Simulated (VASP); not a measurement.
# Settings for PbTe: energy along a vibration (SMASS = -2)

PbTe, Fm-3m (no. 225), atoms displaced along the mode, 2 atoms in the cell. PBE, energy along a line of displacements; PAW potentials Pb_d, Te (PBE set). VASP 6.6.1.

Wanted: harmonic frequency within 1 %.

Space group without the displacement: Fm-3m (no. 225); Mode: optical mode at Gamma along x.

POSCAR of the starting run:
```
TePb
1.0
    0.0000000000      3.2310000000      3.2310000000
    3.2310000000      0.0000000000      3.2310000000
    3.2310000000      3.2310000000      0.0000000000
Pb Te
1 1
Direct
    0.0047183294     -0.0047183294     -0.0047183294
    0.4923382613      0.5076617387      0.5076617387

    0.0076224612   0.0000000000   0.0000000000
   -0.0123775388   0.0000000000   0.0000000000
```

The series start from k mesh: 4 × 4 × 4; Cutoff (eV): 320; Step along the mode (Å): 0.02; Precision and projection: Accurate, reciprocal space. Each series keeps the choices made before it, and each single choice may use up half of a tolerance.

## k mesh

| k mesh | Harmonic frequency (THz) | Time (s) |
|---|---|---|
| 2 × 2 × 2 | -5.763 | 23 |
| 3 × 3 × 3 | -0.3823 | 28 |
| 4 × 4 × 4 | -0.7631 | 45 |
| 5 × 5 × 5 | 1.049 | 66 |
| 7 × 7 × 7 (reference) | 1.364 | 177 |

## Cutoff (eV)

| Cutoff (eV) | Harmonic frequency (THz) | Time (s) |
|---|---|---|
| 170 | 1.429 | 73 |
| 210 | 1.385 | 82 |
| 240 | 1.35 | 73 |
| 280 | 1.361 | 150 |
| 320 | 1.364 | 177 |
| 360 (reference) | 1.365 | 214 |

## Step along the mode (Å)

| Step along the mode (Å) | Harmonic frequency (THz) | Time (s) |
|---|---|---|
| 0.08 | 1.403 | 215 |
| 0.04 | 1.362 | 208 |
| 0.02 | 1.361 | 150 |
| 0.01 (reference) | 1.359 | 151 |

## Precision and projection

| Precision and projection | Harmonic frequency (THz) | Time (s) |
|---|---|---|
| Accurate, reciprocal space | 1.362 | 208 |
| Normal, reciprocal space | 1.382 | 113 |
| Normal, Auto | 1.803 | 127 |

## Question

The rows run from the loosest to the tightest. For each series: choose the loosest value from which every tighter one stays within half of the tolerance; for a choice without an order, such as the algorithm, keep the first row unless others stay within half of the tolerance and are at least 30 % faster, and then take the fastest.

## Answer

- k mesh: 7 × 7 × 7, the tightest run, since the next looser one already misses (convergence isn't shown beyond it)
- Cutoff (eV): 280
- Step along the mode (Å): 0.04
- Precision and projection: Accurate, reciprocal space

## All choices together

| Input | Harmonic frequency (THz) | Time (s) |
|---|---|---|
| defaults on a coarse mesh (naive) | -0.3405 | 4.7 |
| chosen settings | 1.362 | 208 |
| reference settings throughout | 1.363 | 157 |

The chosen settings stay within the tolerance of the reference run, but the reference itself isn't shown to be converged in: k mesh.

## The input

INCAR:
```
GGA = PE
PREC = Accurate
ENCUT = 280
EDIFF = 1E-7
ALGO = Normal
LREAL = False
LASPH = True
ISMEAR = 0
SIGMA = 0.03
ISYM = 0
LWAVE = False
LCHARG = False
IBRION = 0
SMASS = -2
POTIM = 1
NSW = 9
NELMIN = 4
IWAVPR = 11
KPAR = 2
```

KPOINTS:
```
Automatic mesh
0
Gamma
  7 7 7
  0 0 0
```

POSCAR:
```
TePb
1.0
    0.0000000000      3.2310000000      3.2310000000
    3.2310000000      0.0000000000      3.2310000000
    3.2310000000      3.2310000000      0.0000000000
Pb Te
1 1
Direct
    0.0094366588     -0.0094366588     -0.0094366588
    0.4846765227      0.5153234773      0.5153234773

    0.0152449223   0.0000000000   0.0000000000
   -0.0247550777   0.0000000000   0.0000000000
```

Commands:
```
cat potpaw_PBE.64/Pb_d/POTCAR potpaw_PBE.64/Te/POTCAR > POTCAR
mpirun -np 2 vasp_std > vasp.out
```

The chosen input took VASP 6.6.1 208 s on 2 cores (Intel Xeon Platinum 8259CL @ 2.50GHz (Skylake/Cascade Lake)), a shared host.

## An input that fails: electronic threshold far too loose

It runs to its end, but against the starting run it is off by 65 % in the harmonic frequency.

Changed tags against the starting input:
```
- EDIFF = 1e-07
- NELMIN = 4
+ EDIFF = 0.1
```
